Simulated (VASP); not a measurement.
# TlNiF3 (Pm-3m) in VASP: single point with LDA+U

Aim: the single point of TlNiF3 with LDA+U.

Everything below comes from runs of VASP 6.6.1. Logs are shortened: lines on timing, memory, paths and dates and some standing lists are left out, and cuts for length are marked.

### Step 1. The cell of the first run

The structure is cubic, space group Pm-3m (No. 221). The conventional cell has a = 4.087 Å, b = 4.087 Å, c = 4.087 Å, α = 90.00°, β = 90.00°, γ = 90.00°. Within 3.8 Å of Tl (site symmetry m-3m) lie 12 F at 2.89 Å and 8 Ni at 3.54 Å. Within 2.7 Å of Ni (site symmetry m-3m) lie 6 F at 2.04 Å. F (site symmetry 4/mmm) has 2 Ni at 2.04 Å within 2.7 Å.

### Step 2. Single point, LDA+U, collinear spin, antiferromagnetic start

INCAR

```
SYSTEM = TlNiF3
PREC = Accurate ; ENCUT = 520
EDIFF = 1E-7 ; ISMEAR = -1
SIGMA = 0.05 ; LREAL = .False.
LASPH = .True. ; NELM = 150
ALGO = Normal ; ISIF = 2
LWAVE = .False. ; LCHARG = .False.
ISPIN = 2 ; MAGMOM = 0 0 1.9 -1.9 0 0 0 0 0 0
LORBIT = 11 ; LMAXMIX = 4
LDAU = .True. ; LDAUTYPE = 2
LDAUL = -1 2 -1 ; LDAUU = 0 6 0
LDAUJ = 0 0 0 ; LDAUPRINT = 1
GGA = CA ; NBANDS = 59
```

KPOINTS

```
Automatic mesh
0
Gamma
  4 8 8
  0 0 0
```

POSCAR

```
TlNiF3
1.0
    8.1747150466      0.0000000000      0.0000000000
    4.0873575233      4.0873575233      0.0000000000
    4.0873575233      0.0000000000      4.0873575233
Tl Ni F
2 2 6
Direct
    0.7500000000      0.5000000000      0.5000000000
    0.2500000000      0.5000000000      0.5000000000
    0.0000000000      0.0000000000      0.0000000000
    0.5000000000      0.0000000000      0.0000000000
    0.2500000000      0.0000000000      0.0000000000
    0.7500000000      0.0000000000      0.0000000000
    0.7500000000      0.5000000000      0.0000000000
    0.2500000000      0.5000000000      0.0000000000
    0.7500000000      0.0000000000      0.5000000000
    0.2500000000      0.0000000000      0.5000000000
```

Potentials or basis: VASP PAW LDA potentials, release 64 (Tl_d, Ni, F).

The run is started by

```sh
$ cat potpaw_LDA.64/Tl_d/POTCAR potpaw_LDA.64/Ni/POTCAR potpaw_LDA.64/F/POTCAR > POTCAR
$ mpirun -np 1 vasp_std > vasp.out
```

OUTCAR:

```text
SYSTEM = TlNiF3
   PREC = Accurate
   ENCUT = 520
   EDIFF = 1E-7
   ISMEAR = -1
   LREAL = .False.
   LASPH = .True.
   NELM = 150
   ISIF = 2
   ISPIN = 2
   LORBIT = 11
   GGA = CA

 ion  position               nearest neighbor table
   1  0.750  0.500  0.500-   7 2.89   9 2.89   6 2.89   7 2.89   8 2.89   6 2.89   9 2.89  10 2.89
                             5 2.89   5 2.89   8 2.89  10 2.89   4 3.54   4 3.54   3 3.54   3 3.54
   2  0.250  0.500  0.500-   8 2.89  10 2.89   5 2.89   7 2.89   8 2.89   5 2.89   9 2.89  10 2.89
                             6 2.89   6 2.89   7 2.89   9 2.89   3 3.54   3 3.54   4 3.54   3 3.54
   3  0.000  0.000  0.000-   5 2.04   6 2.04   7 2.04   9 2.04  10 2.04   8 2.04   1 3.54   2 3.54
                             1 3.54   1 3.54   2 3.54   1 3.54   2 3.54   2 3.54
   4  0.500  0.000  0.000-   5 2.04   6 2.04   8 2.04  10 2.04   9 2.04   7 2.04   1 3.54   2 3.54
                             2 3.54   1 3.54   2 3.54   2 3.54   1 3.54   1 3.54
   5  0.250  0.000  0.000-   3 2.04   4 2.04   2 2.89   2 2.89   1 2.89   1 2.89
   6  0.750  0.000  0.000-   3 2.04   4 2.04   1 2.89   1 2.89   2 2.89   2 2.89
   7  0.750  0.500  0.000-   4 2.04   3 2.04   1 2.89   2 2.89   1 2.89   2 2.89
   8  0.250  0.500  0.000-   3 2.04   4 2.04   1 2.89   2 2.89   2 2.89   1 2.89
   9  0.750  0.000  0.500-   4 2.04   3 2.04   1 2.89   1 2.89   2 2.89   2 2.89
  10  0.250  0.000  0.500-   3 2.04   4 2.04   2 2.89   1 2.89   2 2.89   1 2.89

  LATTYP: Found a face centered cubic cell.
 ALAT       =     8.1747150466

  Lattice vectors:

 A1 = (   0.0000000000,  -4.0873575233,   4.0873575233)
 A2 = (  -4.0873575233,   0.0000000000,   4.0873575233)
 A3 = (  -4.0873575233,  -4.0873575233,   0.0000000000)

Analysis of symmetry for initial positions (statically):
=====================================================================
 Subroutine PRICEL returns following result:

  LATTYP: Found a simple cubic cell.
 ALAT       =     4.0873575233
[... 12 lines left out ...]
 Subroutine GETGRP returns: Found 48 space group operations
 (whereof 48 operations were pure point group operations)
 out of a pool of 48 trial point group operations.

The static configuration has the point symmetry O_h .

Analysis of symmetry for dynamics (positions and initial velocities):
=====================================================================
 Subroutine PRICEL returns following result:

  LATTYP: Found a simple cubic cell.
 ALAT       =     4.0873575233
[... 12 lines left out ...]
 Subroutine GETGRP returns: Found 48 space group operations
 (whereof 48 operations were pure point group operations)
 out of a pool of 48 trial point group operations.

The dynamic configuration has the point symmetry O_h .

Analysis of structural, dynamic, and magnetic symmetry:
[... 246 lines left out ...]
 Fermi energy:         3.5075253243

 spin component 1

 k-point     1 :       0.0000    0.0000    0.0000
  band No.  band energies     occupation
      1     -19.2861      1.00000
      2     -18.7571      1.00000
      3     -18.7571      1.00000
      4     -18.7571      1.00000
      5     -18.6460      1.00000
      6     -18.6460      1.00000
[... 1110 lines left out ...]
     55      15.1848      0.00000
     56      15.2108      0.00000
 Fermi energy:         3.5075253243

 spin component 2

 k-point     1 :       0.0000    0.0000    0.0000
  band No.  band energies     occupation
      1     -19.2861      1.00000
      2     -18.7571      1.00000
      3     -18.7571      1.00000
      4     -18.7571      1.00000
      5     -18.6460      1.00000
      6     -18.6460      1.00000
[... 1110 lines left out ...]
     55      15.1846      0.00000
     56      15.2108      0.00000
 [bands above 56 left out]

------------------------ aborting loop because EDIFF is reached ----------------------------------------

  FORCE on cell =-STRESS in cart. coord.  units (eV):
  Direction    XX          YY          ZZ          XY          YZ          ZX
  --------------------------------------------------------------------------------------
  -------------------------------------------------------------------------------------
  Total       -6.6807004     -6.6807004     -6.6807004      0.0000000      0.0000000      0.0000000
  in kB      -78.3744853    -78.3744853    -78.3744853      0.0000000      0.0000000      0.0000000
  external PRESSURE =     -78.3744853 kB  Pullay stress =       0.0000000 kB

 VOLUME and BASIS-vectors are now :
 -----------------------------------------------------------------------------
  energy-cutoff  :      520.00
  volume of cell :      136.57
      direct lattice vectors                 reciprocal lattice vectors
     8.174715047  0.000000000  0.000000000     0.122328423 -0.122328423 -0.122328423
     4.087357523  4.087357523  0.000000000     0.000000000  0.244656846  0.000000000
     4.087357523  0.000000000  4.087357523     0.000000000  0.000000000  0.244656846

 POSITION                                       TOTAL-FORCE (eV/Angst)
 -----------------------------------------------------------------------------------
     10.21839      2.04368      2.04368         0.000000     -0.000000      0.000000
      6.13104      2.04368      2.04368        -0.000000      0.000000      0.000000
      0.00000      0.00000      0.00000        -0.000000     -0.000000     -0.000000
      4.08736      0.00000      0.00000        -0.000000      0.000000     -0.000000
      2.04368      0.00000      0.00000         0.000000      0.000000     -0.000000
      6.13104      0.00000      0.00000        -0.000000      0.000000     -0.000000
      8.17472      2.04368      0.00000         0.000000      0.000000     -0.000000
      4.08736      2.04368      0.00000         0.000000     -0.000000     -0.000000
      8.17472      0.00000      2.04368        -0.000000      0.000000      0.000000
      4.08736      0.00000      2.04368         0.000000     -0.000000     -0.000000
 -----------------------------------------------------------------------------------
    total drift:                                0.000000     -0.000000      0.000000

  FREE ENERGIE OF THE ION-ELECTRON SYSTEM (eV)
  ---------------------------------------------------
  free  energy   TOTEN  =       -46.8155438434 eV

  energy  without entropy=      -46.8155438433  energy(sigma->0) =      -46.81554384

 total charge

# of ion       s       p       d       tot
------------------------------------------
    1        1.332   0.104   9.673  11.109
    2        1.332   0.104   9.673  11.109
    3        0.282   0.350   8.165   8.797
    4        0.282   0.350   8.165   8.797
    5        1.727   4.315   0.000   6.042
    6        1.727   4.315   0.000   6.042
    7        1.727   4.315   0.000   6.042
    8        1.727   4.315   0.000   6.042
    9        1.727   4.315   0.000   6.042
   10        1.727   4.315   0.000   6.042
--------------------------------------------------
tot         13.590  26.799  35.676  76.064

 magnetization (x)

# of ion       s       p       d       tot
------------------------------------------
    1        0.000   0.000   0.000   0.000
    2        0.000   0.000   0.000   0.000
    3       -0.001  -0.002   1.810   1.807
    4        0.001   0.002  -1.810  -1.807
    5        0.000   0.000   0.000   0.000
    6        0.000   0.000   0.000   0.000
    7        0.000   0.000   0.000   0.000
    8        0.000   0.000   0.000   0.000
    9        0.000   0.000   0.000   0.000
   10        0.000   0.000   0.000   0.000
--------------------------------------------------
tot          0.000   0.000   0.000   0.000
```

OSZICAR:

```text
N       E                     dE             d eps       ncg     rms          rms(c)
DAV:   1     0.957392153614E+03    0.95739E+03   -0.43845E+04  4484   0.165E+03
DAV:   2     0.749164199943E+02   -0.88248E+03   -0.81563E+03  4759   0.441E+02
DAV:   3    -0.440558031198E+02   -0.11897E+03   -0.11561E+03  5007   0.168E+02
DAV:   4    -0.477714461171E+02   -0.37156E+01   -0.37019E+01  5023   0.319E+01
DAV:   5    -0.478313264794E+02   -0.59880E-01   -0.59864E-01  5712   0.428E+00    0.217E+01
DAV:   6    -0.450471864558E+02    0.27841E+01   -0.33947E+01  6236   0.589E+01    0.227E+01
DAV:   7    -0.465513710734E+02   -0.15042E+01   -0.50338E+00  5931   0.259E+01    0.125E+01
DAV:   8    -0.466254257547E+02   -0.74055E-01   -0.14329E+00  5605   0.144E+01    0.835E+00
DAV:   9    -0.468187801522E+02   -0.19335E+00   -0.24693E-01  6095   0.899E+00    0.167E+00
DAV:  10    -0.468107723911E+02    0.80078E-02   -0.99066E-02  6500   0.419E+00    0.455E-01
DAV:  11    -0.468149295287E+02   -0.41571E-02   -0.46419E-02  5316   0.116E+00    0.168E-01
DAV:  12    -0.468154001965E+02   -0.47067E-03   -0.14100E-03  6749   0.353E-01    0.885E-02
DAV:  13    -0.468155049737E+02   -0.10478E-03   -0.39436E-04  6148   0.335E-01    0.466E-02
DAV:  14    -0.468155380056E+02   -0.33032E-04   -0.17292E-04  5774   0.157E-01    0.142E-02
DAV:  15    -0.468155430690E+02   -0.50634E-05   -0.26914E-05  5203   0.355E-02    0.807E-03
DAV:  16    -0.468155438035E+02   -0.73457E-06   -0.28212E-06  5202   0.153E-02    0.432E-03
DAV:  17    -0.468155438504E+02   -0.46884E-07   -0.10199E-06  4422   0.231E-02    0.253E-03
DAV:  18    -0.468155438434E+02    0.69886E-08   -0.25297E-07  3704   0.682E-03
   1 F= -.46815544E+02 E0= -.46815544E+02  d E =-.809025E-10  mag=     0.0000
```

stdout:

```text
POSCAR found type information on POSCAR TlNiF
 POSCAR found :  3 types and      10 ions
 scaLAPACK will be used
 LDA part: xc-table for (Slater(with rela. corr.)+CA(PZ))
 , standard interpolation
 POSCAR, INCAR and KPOINTS ok, starting setup
 FFT: planning ... GRIDC
 FFT: planning ... GRID_SOFT
 FFT: planning ... GRID
 WAVECAR not read
 entering main loop
```

Run time: 13 min. Hardware: 1 thread of Intel Xeon Platinum 8259CL at 2.50GHz (Skylake/Cascade Lake), shared host; peak memory 0.44 GiB.

Results:

| Property | Result |
| --- | --- |
| Free energy | -46.8155 eV |
| Pressure | -7.8 GPa |
| Band gap on the k mesh | 2.72 eV |
| Net moment | 0.00 μB per cell |
| Site moments | Tl +0.00; Ni +1.81, -1.81; F +0.00 μB |
| Valence electrons inside the program's atomic spheres | Tl 11.11; Ni 8.80; F 6.04 |

Eigenvalues of the final occupation matrices:
```csv
site,spin,trace,eigenvalues
site 3 d,1,5.00,0.98 0.98 0.98 1.03 1.03
site 3 d,2,3.19,0.12 0.12 0.98 0.98 0.98
site 4 d,1,3.19,0.12 0.12 0.98 0.98 0.98
site 4 d,2,5.00,0.98 0.98 0.98 1.03 1.03
```

Caveat: the cell stands under tension; spin-orbit coupling is left out, which moves the levels of the heavy elements. The state reached can hang on the start; a lower one may exist.
